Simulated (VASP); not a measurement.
# IrRh3 (Pm-3m) in VASP: notebook

The runs below take IrRh3 through single point, with PBEsol+D3(BJ).

Everything below comes from runs of VASP 6.6.1. Logs are shortened: lines on timing, memory, paths and dates and some standing lists are left out, and cuts for length are marked.

## 1. The structure

Symmetry: Pm-3m, No. 221, cubic system. The conventional cell has a = 3.817 Å, b = 3.817 Å, c = 3.817 Å, α = 90.00°, β = 90.00°, γ = 90.00°. Ir (site symmetry m-3m) has 12 Rh at 2.70 Å as nearest neighbours. Around Rh (site symmetry 4/mmm) lie 4 Ir at 2.70 Å and 8 Rh at 2.70 Å.

The cell comes from a database or a generator and needn't be the stable form of this composition.

## 2. Single point, PBEsol+D3(BJ)

File INCAR:

```
SYSTEM = IrRh3
ALGO = Normal ; EDIFF = 1E-7
ENCUT = 520 ; GGA = PS
ISIF = 2 ; ISMEAR = 1
IVDW = 12 ; LASPH = .True.
LCHARG = .False. ; LREAL = .False.
LWAVE = .False. ; NBANDS = 35
NELM = 60 ; PREC = Accurate
SIGMA = 0.1
```

File KPOINTS:

```
k-points
0
Gamma
  6 6 6
  0 0 0
```

File POSCAR:

```
IrRh3
1.0
    3.8170602900      0.0000000000      0.0000000000
    0.0000000000      3.8170602900      0.0000000000
    0.0000000000      0.0000000000      3.8170602900
Ir Rh
1 3
Direct
    0.0000000000      0.0000000000      0.0000000000
    0.0000000000      0.5000000000      0.5000000000
    0.5000000000      0.0000000000      0.5000000000
    0.5000000000      0.5000000000      0.0000000000
```

Potentials or basis: VASP PAW PBE potentials, release 64 (Ir, Rh_pv).

The run is started by

```console
$ cat potpaw_PBE.64/Ir/POTCAR potpaw_PBE.64/Rh_pv/POTCAR > POTCAR
$ mpirun -np 1 vasp_std > vasp.out
```

OUTCAR:

```text
SYSTEM = IrRh3
   EDIFF = 1E-7
   ENCUT = 520
   GGA = PS
   ISIF = 2
   ISMEAR = 1
   IVDW = 12
   LASPH = .True.
   LREAL = .False.
   NELM = 60
   PREC = Accurate
 IVDW          = 12

 ion  position               nearest neighbor table
   1  0.000  0.000  0.000-   2 2.70   3 2.70   4 2.70   2 2.70   3 2.70   2 2.70   4 2.70   2 2.70
                             3 2.70   4 2.70   3 2.70   4 2.70
   2  0.000  0.500  0.500-   1 2.70   3 2.70   4 2.70   1 2.70   4 2.70   1 2.70   3 2.70   1 2.70
                             3 2.70   4 2.70   4 2.70   3 2.70
   3  0.500  0.000  0.500-   1 2.70   2 2.70   4 2.70   1 2.70   4 2.70   2 2.70   4 2.70   4 2.70
                             1 2.70   2 2.70   1 2.70   2 2.70
   4  0.500  0.500  0.000-   1 2.70   2 2.70   3 2.70   2 2.70   3 2.70   1 2.70   3 2.70   3 2.70
                             1 2.70   2 2.70   2 2.70   1 2.70

  LATTYP: Found a simple cubic cell.
 ALAT       =     3.8170602900

  Lattice vectors:

 A1 = (   3.8170602900,   0.0000000000,   0.0000000000)
 A2 = (   0.0000000000,   3.8170602900,   0.0000000000)
 A3 = (   0.0000000000,   0.0000000000,   3.8170602900)

Analysis of symmetry for initial positions (statically):
=====================================================================
 Subroutine PRICEL returns:
 Original cell was already a primitive cell.

 Routine SETGRP: Setting up the symmetry group for a
 simple cubic supercell.

 Subroutine GETGRP returns: Found 48 space group operations
 (whereof 48 operations were pure point group operations)
 out of a pool of 48 trial point group operations.

The static configuration has the point symmetry O_h .

Analysis of symmetry for dynamics (positions and initial velocities):
=====================================================================
 Subroutine PRICEL returns:
 Original cell was already a primitive cell.

 Routine SETGRP: Setting up the symmetry group for a
 simple cubic supercell.

 Subroutine GETGRP returns: Found 48 space group operations
 (whereof 48 operations were pure point group operations)
 out of a pool of 48 trial point group operations.

The dynamic configuration has the point symmetry O_h .

 Subroutine INISYM returns: Found 48 space group operations
 (whereof 48 operations are pure point group operations),
 and found     1 'primitive' translations

----------------------------------------------------------------------------------------

                                     Primitive cell

  volume of cell :      55.6144

  direct lattice vectors                    reciprocal lattice vectors
     3.817060290  0.000000000  0.000000000     0.261981715  0.000000000  0.000000000
     0.000000000  3.817060290  0.000000000     0.000000000  0.261981715  0.000000000
     0.000000000  0.000000000  3.817060290     0.000000000  0.000000000  0.261981715

  length of vectors
     3.817060290  3.817060290  3.817060290     0.261981715  0.261981715  0.261981715

  position of ions in fractional coordinates (direct lattice)
     0.000000000  0.000000000  0.000000000
     0.000000000  0.500000000  0.500000000
     0.500000000  0.000000000  0.500000000
     0.500000000  0.500000000  0.000000000

  ion indices of the primitive-cell ions
   primitive index   ion index
                 1           1
                 2           2
                 3           3
                 4           4

----------------------------------------------------------------------------------------

 KPOINTS: k-points

Automatic generation of k-mesh.
 Grid dimensions read from file:
 generate k-points for:    6    6    6

 Generating k-lattice:

  Cartesian coordinates                     Fractional coordinates (reciprocal lattice)
     0.043663619  0.000000000  0.000000000     0.166666667  0.000000000  0.000000000
     0.000000000  0.043663619  0.000000000     0.000000000  0.166666667  0.000000000
     0.000000000  0.000000000  0.043663619     0.000000000  0.000000000  0.166666667

  Length of vectors
     0.043663619  0.043663619  0.043663619

  Shift w.r.t. Gamma in fractional coordinates (k-lattice)
     0.000000000  0.000000000  0.000000000

 Subroutine IBZKPT returns following result:
 ===========================================

 Found     20 irreducible k-points:

 Following reciprocal coordinates:
            Coordinates               Weight
  0.000000  0.000000  0.000000      1.000000
  0.166667  0.000000  0.000000      6.000000
  0.333333  0.000000  0.000000      6.000000
  0.500000  0.000000  0.000000      3.000000
  0.166667  0.166667  0.000000     12.000000
  0.333333  0.166667  0.000000     24.000000
[... 12 lines left out ...]
  0.500000  0.500000  0.333333      6.000000
  0.500000  0.500000  0.500000      1.000000
   k-points           NKPTS =     20   k-points in BZ     NKDIM =     20   number of bands    NBANDS=     35
   number of dos      NEDOS =    301   number of ions     NIONS =      4
   total plane-waves  NPLWV =  21952
   dimension x,y,z NGX =    28 NGY =   28 NGZ =   28
   dimension x,y,z NGXF=    56 NGYF=   56 NGZF=   56
   ions per type =               1   3
   NGX,Y,Z   is equivalent  to a cutoff of  12.19, 12.19, 12.19 a.u.
   NGXF,Y,Z  is equivalent  to a cutoff of  24.39, 24.39, 24.39 a.u.
 SYSTEM =  IrRh3
   PREC   = accura    normal or accurate (medium, high low for compatibility)
   ISTART =      0    job   : 0-new  1-cont  2-samecut
   ICHARG =      2    charge: 1-file 2-atom 10-const
   ISPIN  =      1    spin polarized calculation?
   LNONCOLLINEAR =      F non collinear calculations
   LSORBIT =      F    spin-orbit coupling
   LASPH  =      T    aspherical Exc in radial PAW
   ENCUT  =  520.0 eV  38.22 Ry    6.18 a.u.   7.10  7.10  7.10*2*pi/ulx,y,z
   NELM   =     60;   NELMIN=  2; NELMDL= -5     # of ELM steps
   EDIFF  = 0.1E-06   stopping-criterion for ELM
   LREAL  =      F    real-space projection
   EDIFFG = 0.1E-05   stopping-criterion for IOM
   NSW    =      0    number of steps for IOM
   IBRION =     -1    ionic relax: 0-MD 1-quasi-New 2-CG
   NFREE  =      0    steps in history (QN), initial steepest desc. (CG)
   ISIF   =      2    stress and relaxation
   ISYM   =      2    0-nonsym 1-usesym 2-fastsym
   POTIM  = 0.5000    time-step for ionic-motion
   TEBEG  =    0.0;   TEEND  =   0.0 temperature during run
   PSTRESS=    0.0 pullay stress
   NELECT =      54.0000    total number of electrons
   NUPDOWN=      -1.0000    fix difference up-down
   EMIN   =  10.00;   EMAX   =-10.00  energy-range for DOS
   EFERMI =   0.00;   METHOD = LEGACY
   ISMEAR =     1;   SIGMA  =   0.10  broadening in eV -4-tet -1-fermi 0-gaus
   EFERMI_NEDOS =   21; number of points for ismear=-14 and -15
   IALGO  =     38    algorithm
   IMIX   =      4    mixing-type and parameters
     AMIX     =   0.40;   BMIX     =  1.00
     AMIX_MAG =   1.60;   BMIX_MAG =  1.00
  volume/ion in A,a.u.               =      13.90        93.83
  Fermi-wavevector in a.u.,A,eV,Ry     =   1.621102  3.063439 35.755735  2.627972
  Thomas-Fermi vector in A             =   2.714933
   LORBIT       =      0    0 simple, 1 ext, 2 COOP (PROOUT), +10 PAW based schemes
   GGA     = PS    functional components
   LHFCALC =     F    Hartree Fock is set to
   AEXX    =    0.0000 exact exchange contribution
   IVDW    =    12    specifies the selected vdW correction
   LEPSILON=     F    determine dielectric tensor
   LRPA    =     F    only Hartree local field effects (RPA)
 non-spin polarized calculation
 Methfessel and Paxton  Order N= 1 SIGMA  =   0.10
  energy-cutoff  :      520.00
  volume of cell :       55.61
 maximum number of plane-waves:      1518
   NGX = 15   NGY = 15   NGZ = 15

 number of electron      54.0000041 magnetization

 Free energy of the ion-electron system (eV)
  ---------------------------------------------------
  ext. energy  EPLUGINS =         0.00000000
  ---------------------------------------------------
  free energy    TOTEN  =       -34.30916721 eV

  energy without entropy =      -34.30574889  energy(sigma->0) =      -34.30802777

 E-fermi :  11.2904     XC(G=0): -14.1673

 val. band max:       11.2886531673   @ k =   0.5000   0.1667   0.1667
 cond. band min:      11.2996119545   @ k =   0.5000   0.3333   0.1667
 fundamental gap:      0.0109587872
 Fermi energy:        11.2903779423

 k-point     1 :       0.0000    0.0000    0.0000
  band No.  band energies     occupation
      1     -35.7373      2.00000
      2     -35.7373      2.00000
      3     -35.7373      2.00000
      4     -35.4601      2.00000
      5     -35.4601      2.00000
      6     -35.4601      2.00000
[... 27 lines left out ...]
     34      21.8878      0.00000
     35      23.8131      0.00000

 k-point     2 :       0.1667    0.0000    0.0000
  band No.  band energies     occupation
      1     -35.7199      2.00000
      2     -35.7199      2.00000
      3     -35.7090      2.00000
      4     -35.4658      2.00000
      5     -35.4658      2.00000
      6     -35.4620      2.00000
[... 27 lines left out ...]
     34      21.9369      0.00000
     35      23.0009      0.00000

 k-point     3 :       0.3333    0.0000    0.0000
  band No.  band energies     occupation
      1     -35.6784      2.00000
      2     -35.6784      2.00000
      3     -35.6308      2.00000
      4     -35.4832      2.00000
      5     -35.4832      2.00000
      6     -35.4658      2.00000
[... 27 lines left out ...]
     34      21.4861      0.00000
     35      22.2827      0.00000

 k-point     4 :       0.5000    0.0000    0.0000
  band No.  band energies     occupation
      1     -35.6514      2.00000
      2     -35.6514      2.00000
      3     -35.5468      2.00000
      4     -35.4979      2.00000
      5     -35.4979      2.00000
      6     -35.4740      2.00000
[... 27 lines left out ...]
     34      21.0181      0.00000
     35      21.0181      0.00000

 k-point     5 :       0.1667    0.1667    0.0000
  band No.  band energies     occupation
      1     -35.7302      2.00000
      2     -35.7020      2.00000
      3     -35.6604      2.00000
      4     -35.4978      2.00000
      5     -35.4702      2.00000
      6     -35.4377      2.00000
[... 486 lines left out ...]
 k-point    18 :       0.5000    0.3333    0.3333
  band No.  band energies     occupation
      1     -35.8142      2.00000
      2     -35.6850      2.00000
      3     -35.6730      2.00000
      4     -35.6487      2.00000
      5     -35.3781      2.00000
      6     -35.3300      2.00000
[... 27 lines left out ...]
     34      18.5271      0.00000
     35      19.8901      0.00000

 k-point    19 :       0.5000    0.5000    0.3333
  band No.  band energies     occupation
      1     -35.8410      2.00000
      2     -35.7063      2.00000
      3     -35.6774      2.00000
      4     -35.6774      2.00000
      5     -35.3249      2.00000
      6     -35.3249      2.00000
[... 27 lines left out ...]
     34      18.6847      0.00000
     35      20.6173      0.00000

 k-point    20 :       0.5000    0.5000    0.5000
  band No.  band energies     occupation
      1     -35.8764      2.00000
      2     -35.7045      2.00000
      3     -35.7045      2.00000
      4     -35.7045      2.00000
      5     -35.2974      2.00000
      6     -35.2974      2.00000
[... 27 lines left out ...]
     34      17.8589      0.00000
     35      20.1039      0.00000

------------------------ aborting loop because EDIFF is reached ----------------------------------------

 Edisp (eV)   -2.52689

 E8    (eV) :    -1.7138

  FORCE on cell =-STRESS in cart. coord.  units (eV):
  Direction    XX          YY          ZZ          XY          YZ          ZX
  --------------------------------------------------------------------------------------
  -------------------------------------------------------------------------------------
  Total      -4.69886    -4.69886    -4.69886    -0.00000    -0.00000    -0.00000
  in kB    -135.36807  -135.36807  -135.36807    -0.00000    -0.00000    -0.00000
  external pressure =     -135.37 kB  Pullay stress =        0.00 kB

 VOLUME and BASIS-vectors are now :
 -----------------------------------------------------------------------------
  energy-cutoff  :      520.00
  volume of cell :       55.61
      direct lattice vectors                 reciprocal lattice vectors
     3.817060290  0.000000000  0.000000000     0.261981715  0.000000000  0.000000000
     0.000000000  3.817060290  0.000000000     0.000000000  0.261981715  0.000000000
     0.000000000  0.000000000  3.817060290     0.000000000  0.000000000  0.261981715

 POSITION                                       TOTAL-FORCE (eV/Angst)
 -----------------------------------------------------------------------------------
      0.00000      0.00000      0.00000         0.000000      0.000000      0.000000
      0.00000      1.90853      1.90853         0.000000      0.000000      0.000000
      1.90853      0.00000      1.90853         0.000000      0.000000      0.000000
      1.90853      1.90853      0.00000         0.000000      0.000000      0.000000
 -----------------------------------------------------------------------------------
    total drift:                                0.000000      0.000000      0.000000

  FREE ENERGIE OF THE ION-ELECTRON SYSTEM (eV)
  ---------------------------------------------------
  free  energy   TOTEN  =       -36.8360531582 eV

  energy  without entropy=      -36.8326348354  energy(sigma->0) =      -36.83491372
```

It took 22 s on 1 thread of Intel Xeon Platinum 8488C (Sapphire Rapids), shared host; peak memory 0.18 GiB.

What came out:

| Property | Result |
| --- | --- |
| Free energy | -36.8361 eV |
| Pressure | -13.5 GPa |
| Band gap on the k mesh | none (metal or under the smearing width) |
| Dispersion energy per atom | -0.632 eV |

Caveat: three body term missing; the PAW data sets were made with another functional, which shifts forces and pressure a little; pairwise dispersion overbinds metals, which lowers pressure and volume.

## 3. Single point, PBEsol+D3(BJ)

This run uses another cell than the first one, of 14.18 Å³/atom, 1.020 times its volume.

File INCAR:

```
SYSTEM = IrRh3
PREC = Accurate
ENCUT = 520
EDIFF = 1E-6
ISMEAR = 1
SIGMA = 0.1
LREAL = .FALSE.
LASPH = .TRUE.
NELM = 100
ALGO = Normal
ISIF = 2
LWAVE = .FALSE.
LCHARG = .FALSE.
GGA = PS
IVDW = 12
NBANDS = 35
```

File KPOINTS:

```
regular mesh
0
G
  6 6 6
  0 0 0
```

File POSCAR:

```
IrRh3
1.0
    3.8423395717      0.0000000000      0.0000000000
    0.0000000000      3.8423395717      0.0000000000
    0.0000000000      0.0000000000      3.8423395717
Ir Rh
1 3
Direct
    0.0000000000      0.0000000000      0.0000000000
    0.0000000000      0.5000000000      0.5000000000
    0.5000000000      0.0000000000      0.5000000000
    0.5000000000      0.5000000000      0.0000000000
```

Potentials or basis: VASP PAW PBE potentials, release 64 (Ir, Rh_pv).

The run is started by

```console
$ cat potpaw_PBE.64/Ir/POTCAR potpaw_PBE.64/Rh_pv/POTCAR > POTCAR
$ mpirun -np 1 vasp_std > vasp.out
```

Wall time 24 s (1 thread of Intel Xeon Platinum 8488C (Sapphire Rapids), shared host); peak memory 0.19 GiB.

Results (log left out):

- Free energy: -36.7246 eV
- Pressure: -18.7 GPa
- Band gap on the k mesh: none (metal or under the smearing width)
- Dispersion energy per atom: -0.619 eV

Levels at points of the mesh, in eV from the Fermi level:
```csv
k point,band 25,band 26,band 27,band 28,band 29,band 30
"(0.00, 0.00, 0.00)",0.79,0.79,0.79,1.31,1.31,1.31
"(0.50, 0.00, 0.00)",-1.44,-1.35,-1.22,-0.41,-0.12,0.79
"(0.50, 0.50, 0.00)",-1.86,-1.29,-1.20,-1.02,-1.02,2.59
"(0.50, 0.50, 0.50)",0.38,0.38,0.38,0.52,0.73,0.73
```

Caveat: three body term missing; so large a pressure means that the cell lies far from this level's equilibrium, or that cutoff or potentials fall short; the potentials were made for another functional, which shifts forces and pressure; pairwise dispersion overbinds metals, which lowers pressure and volume. Spin-orbit coupling is left out, which matters for the levels of Ir.

(Part 1 of 2 ends here.)
